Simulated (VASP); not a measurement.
# MoSe2 with PBE + D3(BJ): from relaxation to properties, part 6 of 9

How well does PBE + D3(BJ) reproduce what experiment finds for MoSe2? The cell is relaxed first, and properties follow on it. The start is a cell from a database of measured crystal structures.

VASP 6.6.1, plane waves and PAW; the level of theory is named at each step.

So far, gap on the k-mesh (eV): step 2 (relaxing cell and atoms (PBE + D3(BJ))) 0.822; step 3 (second relaxation) 0.822; step 6 (density of states (PBE + D3(BJ))) 0.752; step 8 (response to an electric field (PBE + D3(BJ))) 0.749. The relaxed cell has a = 3.275, c = 12.697 Å (conventional setting).

The database entry behind the starting cell has ideal inner coordinates that were not refined, so it need not match the best structure at ambient conditions.

## 9. Independent-particle dielectric function (PBE + D3(BJ))

Level of this step: PBE with D3(BJ); plane waves and PAW (Mo_sv, Se) (VASP).

LOPTICS sums transitions from filled to empty bands. NBANDS is raised for it.

Input file INCAR:

```
SYSTEM = MoSe2
PREC = Accurate
ENCUT = 400
EDIFF = 1E-06
NELM = 100
ISMEAR = 0
SIGMA = 0.05
LREAL = .FALSE.
ALGO = Normal
GGA = PE
IVDW = 12
NBANDS = 74
LASPH = .TRUE.
LORBIT = 11
LWAVE = .FALSE.
LCHARG = .FALSE.
KPAR = 4
LOPTICS = .TRUE.
NEDOS = 1500
CSHIFT = 0.1
```

Input file POSCAR:

```
MoSe2
1.0
    3.2752663999      0.0000000000      0.0000000000
   -1.6376332000      2.8364639065      0.0000000000
    0.0000000000      0.0000000000     12.6966344002
Mo Se
2 4
Direct
    0.3333333333      0.6666666667      0.2500000000
    0.6666666667      0.3333333333      0.7500000000
    0.3333333333      0.6666666667      0.6180149227
    0.6666666667      0.3333333333      0.1180149227
    0.3333333333      0.6666666667      0.8819850773
    0.6666666667      0.3333333333      0.3819850773
```

Input file KPOINTS:

```
Automatic mesh
0
Gamma
12 12 3
0 0 0
```

The projector-augmented-wave data sets are Mo_sv and Se (PBE family, release 64).

The run is started by

```
$ mpirun -np 4 vasp_std
```

What it wrote:

```text
[... set-up lines as in an earlier step ...]
 entering main loop
       N       E                     dE             d eps       ncg     rms          rms(c)
DAV:   1     0.407448888917E+03    0.40745E+03   -0.21658E+04  5864   0.538E+02
DAV:   2    -0.262167707842E+02   -0.43367E+03   -0.41491E+03  6552   0.197E+02
DAV:   3    -0.416331363818E+02   -0.15416E+02   -0.15195E+02  6664   0.367E+01
DAV:   4    -0.417210233776E+02   -0.87887E-01   -0.87863E-01  6480   0.286E+00
DAV:   5    -0.417215799421E+02   -0.55656E-03   -0.55656E-03  6582   0.213E-01    0.252E+01
DAV:   6    -0.405357202215E+02    0.11859E+01   -0.26604E+00  6252   0.858E+00    0.767E+00
DAV:   7    -0.402358947996E+02    0.29983E+00   -0.24693E+00  5796   0.603E+00    0.734E+00
DAV:   8    -0.397920834679E+02    0.44381E+00   -0.33531E-01  5990   0.295E+00    0.107E+00
DAV:   9    -0.397924143366E+02   -0.33087E-03   -0.43351E-02  6432   0.552E-01    0.722E-01
DAV:  10    -0.397921166868E+02    0.29765E-03   -0.11310E-03  6202   0.155E-01    0.229E-01
DAV:  11    -0.397922934361E+02   -0.17675E-03   -0.22162E-04  6474   0.439E-02    0.586E-02
DAV:  12    -0.397922961957E+02   -0.27596E-05   -0.25620E-05  6384   0.169E-02    0.243E-02
DAV:  13    -0.397923017926E+02   -0.55969E-05   -0.57524E-06  6238   0.889E-03    0.930E-03
DAV:  14    -0.397923017557E+02    0.36931E-07   -0.95306E-07  5524   0.298E-03
   1 F= -.42678705E+02 E0= -.42678705E+02  d E =-.575487E-11
 optical routines
 imaginary and real dielectric function
 recalculating local potential from charge density
 direction            1
 direction            2
 direction            3
```

Run time: 44 s. Hardware: 4 MPI ranks of Intel Xeon Platinum 8488C (Sapphire Rapids), shared host; peak memory 1.9 GiB.

Parts of OUTCAR (step 9):

```text
   k-points           NKPTS =     38   k-points in BZ     NKDIM =     38   number of bands    NBANDS=     74

   NELECT =      52.0000    total number of electrons

 E-fermi :   6.9829

 k-point     1 :       0.0000    0.0000    0.0000
  band No.  band energies     occupation
    ...
     22       5.2983      2.00000
     23       5.2983      2.00000
     24       5.5701      2.00000
     25       6.1186      2.00000
     26       6.7814      2.00000
     27       9.2387      0.00000
     28       9.2387      0.00000
     29       9.3306      0.00000
     30       9.3306      0.00000
     31       9.3760      0.00000
    ...

 Edisp (eV)   -2.88640

  Total       0.01871     0.01871     0.00855    -0.00000     0.00000     0.00000
  in kB       0.25418     0.25418     0.11615    -0.00000     0.00000     0.00000
  external pressure =        0.21 kB  Pullay stress =        0.00 kB

 POSITION                                       TOTAL-FORCE (eV/Angst)
 -----------------------------------------------------------------------------------
     -0.00000      1.89098      3.17416        -0.000000      0.000000      0.000000
      1.63763      0.94549      9.52248         0.000000     -0.000000      0.000000
     -0.00000      1.89098      7.84671        -0.000000     -0.000000     -0.009285
      1.63763      0.94549      1.49839        -0.000000      0.000000     -0.009285
     -0.00000      1.89098     11.19824        -0.000000     -0.000000      0.009285
      1.63763      0.94549      4.84992        -0.000000      0.000000      0.009285
 -----------------------------------------------------------------------------------
    total drift:                               -0.000000      0.000000     -0.000000

  FREE ENERGIE OF THE ION-ELECTRON SYSTEM (eV)
  ---------------------------------------------------
  free  energy   TOTEN  =       -42.6787049181 eV

  energy  without entropy=      -42.6787049181  energy(sigma->0) =      -42.67870492

 plasma frequency squared (from intraband transitions) (eV^2)
  --------------------------------------------------------------------------------------
       0.000      -0.000       0.000
      -0.000       0.000       0.000
       0.000       0.000       0.000

[... 9 parts as in an earlier step ...]

[... 7 further parts left out ...]
```

These are independent-particle spectra without excitons or local fields, and fine structure depends on the mesh and on CSHIFT.

Numbers from this step:

* bands: 74
* irreducible k-points: 38
* Fermi energy: 6.983 eV
* pressure: 0.02082 GPa
* conduction bottom at k: 0.1667, 0.1667, 0
* gap on the k-mesh: 0.7520 eV

The imaginary dielectric function has structure finer than the step of the table below, so its rows give means over 1 eV, whole bins alone (the curve runs from 0 to 25.0 eV). Peaks (eV: height): xx 2.8: 26.3, 3.9: 20.4, 9.8: 5.76; zz 2.4: 9.67, 4.5: 21.5, 8.4: 8.78.

Table of imaginary dielectric function by photon energy; means over each step:

| photon energy (eV) | xx | zz |
| --- | --- | --- |
| 1 | 1.04 | 0.232 |
| 2 | 14.3 | 4.56 |
| 3 | 21.1 | 7.08 |
| 4 | 17.1 | 15.5 |
| 5 | 12.0 | 18.0 |
| 6 | 7.04 | 8.10 |
| 7 | 3.96 | 6.64 |
| 8 | 2.86 | 6.80 |
| 9 | 4.35 | 7.41 |
| 10 | 5.20 | 5.33 |
| 11 | 4.43 | 4.30 |
| 12 | 2.89 | 2.39 |
| 13 | 2.41 | 1.80 |
| 14 | 2.03 | 2.00 |
| 15 | 1.48 | 1.36 |
| 16 | 1.15 | 0.963 |
| 17 | 0.866 | 0.626 |
| 18 | 0.598 | 0.431 |
| 19 | 0.450 | 0.357 |
| 20 | 0.355 | 0.329 |
| 21 | 0.291 | 0.265 |
| 22 | 0.242 | 0.226 |
| 23 | 0.227 | 0.210 |
| 24 | 0.199 | 0.180 |

Real dielectric function against photon energy:

| photon energy (eV) | xx | zz |
| --- | --- | --- |
| 0 | 17.9 | 12.5 |
| 1 | 20.4 | 13.3 |
| 2 | 25.3 | 19.0 |
| 3 | 5.23 | 12.5 |
| 4 | -1.36 | 14.8 |
| 5 | -3.85 | 1.37 |
| 6 | -3.34 | -2.04 |
| 7 | -2.42 | -0.408 |
| 8 | 0.157 | 1.99 |
| 9 | 1.10 | -1.52 |
| 10 | -0.552 | -2.60 |
| 11 | -2.25 | -2.71 |
| 12 | -2.03 | -2.71 |
| 13 | -1.85 | -1.95 |
| 14 | -1.33 | -1.12 |
| 15 | -1.37 | -1.59 |
| 16 | -0.969 | -1.37 |
| 17 | -0.916 | -0.956 |
| 18 | -0.667 | -0.736 |
| 19 | -0.461 | -0.428 |
| 20 | -0.313 | -0.300 |
| 21 | -0.171 | -0.177 |
| 22 | -0.0159 | -0.0338 |
| 23 | 0.0542 | 0.0679 |
| 24 | 0.144 | 0.136 |

Its static limit, 16.1, stands beside 14.4 from the response with local fields; local fields, the finite band count and the meshes make the difference. The mean of ε2 over directions passes 5 % of its top at 1.33 eV, against a least direct gap of 1.46 eV on this mesh; what lies under the gap is the tail of the broadening by CSHIFT. The indirect gap (0.72 eV in the band run) doesn't show, since phonons are left out.

## 10. Core levels (PBE + D3(BJ))

Core levels shift with the potential at each site, so they tell like atoms on unlike sites apart.

INCAR: that of step 9 with these lines changed.

```diff
@@ -11,3 +11,3 @@
 IVDW = 12
-NBANDS = 74
+NBANDS = 32
 LASPH = .TRUE.
@@ -17,4 +17,2 @@
 KPAR = 4
-LOPTICS = .TRUE.
-NEDOS = 1500
-CSHIFT = 0.1
+ICORELEVEL = 1
```

POSCAR is that of step 9.

Input file KPOINTS:

```
Automatic mesh
0
Gamma
8 8 2
0 0 0
```

The run is started by

```
$ mpirun -np 4 vasp_std
```

What it wrote:

```text
[... set-up lines as in an earlier step ...]
 entering main loop
       N       E                     dE             d eps       ncg     rms          rms(c)
[... 14 cycles as in an earlier step ...]
   1 F= -.42677605E+02 E0= -.42677605E+02  d E =-.156203E-11
```

The job ended after 13 s (4 MPI ranks; peak memory 0.91 GiB).

OUTCAR, selected parts (step 10):

```text
   NELECT =      52.0000    total number of electrons

 the core state eigenenergies are
   1-  1s -19809.4600  2s  -2789.6005  2p  -2492.6045  3s   -466.8053  3p   -369.5122
       3d   -211.3327
   2-  1s -19809.4600  2s  -2789.6005  2p  -2492.6045  3s   -466.8053  3p   -369.5122
       3d   -211.3327
   3-  1s -12490.9622  2s  -1594.4808  2p  -1400.8277  3s   -201.2250  3p   -140.6979
       3d    -40.8869
   4-  1s -12490.9622  2s  -1594.4808  2p  -1400.8277  3s   -201.2250  3p   -140.6979
       3d    -40.8869
   5-  1s -12490.9622  2s  -1594.4808  2p  -1400.8277  3s   -201.2250  3p   -140.6979
       3d    -40.8869
   6-  1s -12490.9622  2s  -1594.4808  2p  -1400.8277  3s   -201.2250  3p   -140.6979
       3d    -40.8869

 E-fermi :   6.9981

 Edisp (eV)   -2.88640

[... 20 parts as in an earlier step ...]

[... 1 further part left out ...]
```

These are scalar-relativistic Kohn-Sham levels of the ground state, with no core hole, so they are not binding energies.

Numbers from this step:

```
bands                          : 32
irreducible k-points           : 20
Fermi energy                   : 6.998 eV
pressure                       : 0.01881 GPa
conduction bottom at k         : 0.25, 0.125, 0
least direct gap at k          : 0.375, 0.25, 0
gap on the k-mesh              : 0.8222 eV
least direct gap on the k-mesh : 1.654 eV
```

Kohn-Sham core levels. Core levels, by row:

| atom | shell | level below the valence-band top (eV) |
| --- | --- | --- |
| Mo1 | 1s | 19816 |
| Mo1 | 2s | 2796 |
| Mo1 | 2p | 2499 |
| Mo1 | 3s | 473.6 |
| Mo1 | 3p | 376.3 |
| Mo1 | 3d | 218.1 |
| Mo2 | 1s | 19816 |
| Mo2 | 2s | 2796 |
| Mo2 | 2p | 2499 |
| Mo2 | 3s | 473.6 |
| Mo2 | 3p | 376.3 |
| Mo2 | 3d | 218.1 |
| Se3 | 1s | 12498 |
| Se3 | 2s | 1601 |
| Se3 | 2p | 1408 |
| Se3 | 3s | 208 |
| Se3 | 3p | 147.5 |
| Se3 | 3d | 47.67 |
| Se4 | 1s | 12498 |
| Se4 | 2s | 1601 |
| Se4 | 2p | 1408 |
| Se4 | 3s | 208 |
| Se4 | 3p | 147.5 |
| Se4 | 3d | 47.67 |
| Se5 | 1s | 12498 |
| Se5 | 2s | 1601 |
| Se5 | 2p | 1408 |
| Se5 | 3s | 208 |
| Se5 | 3p | 147.5 |
| Se5 | 3d | 47.67 |
| Se6 | 1s | 12498 |
| Se6 | 2s | 1601 |
| Se6 | 2p | 1408 |
| Se6 | 3s | 208 |
| Se6 | 3p | 147.5 |
| Se6 | 3d | 47.67 |

Atoms of one element give levels within 0.1 eV of each other.

[end of part 6 of 9]

[Lines on the potential files, build, host, timing and source positions are cut from VASP's logs without a mark.]

[Logs are printed without paths, hosts, clocks, repeated set-up lines and the standing remarks that a program may print on its own settings, such as how far it seeks lower states.]

[Hosts, paths, dates, database ids (printed as entryN), source tags and the programs' standing remarks are cut or masked in the printed files.]

[A measured line is paired with the nearest computed mode of its activity, which favours agreement.]

[In band tables of VASP the shares of atoms and orbitals are scaled to a sum of 1 inside the atoms' spheres.]
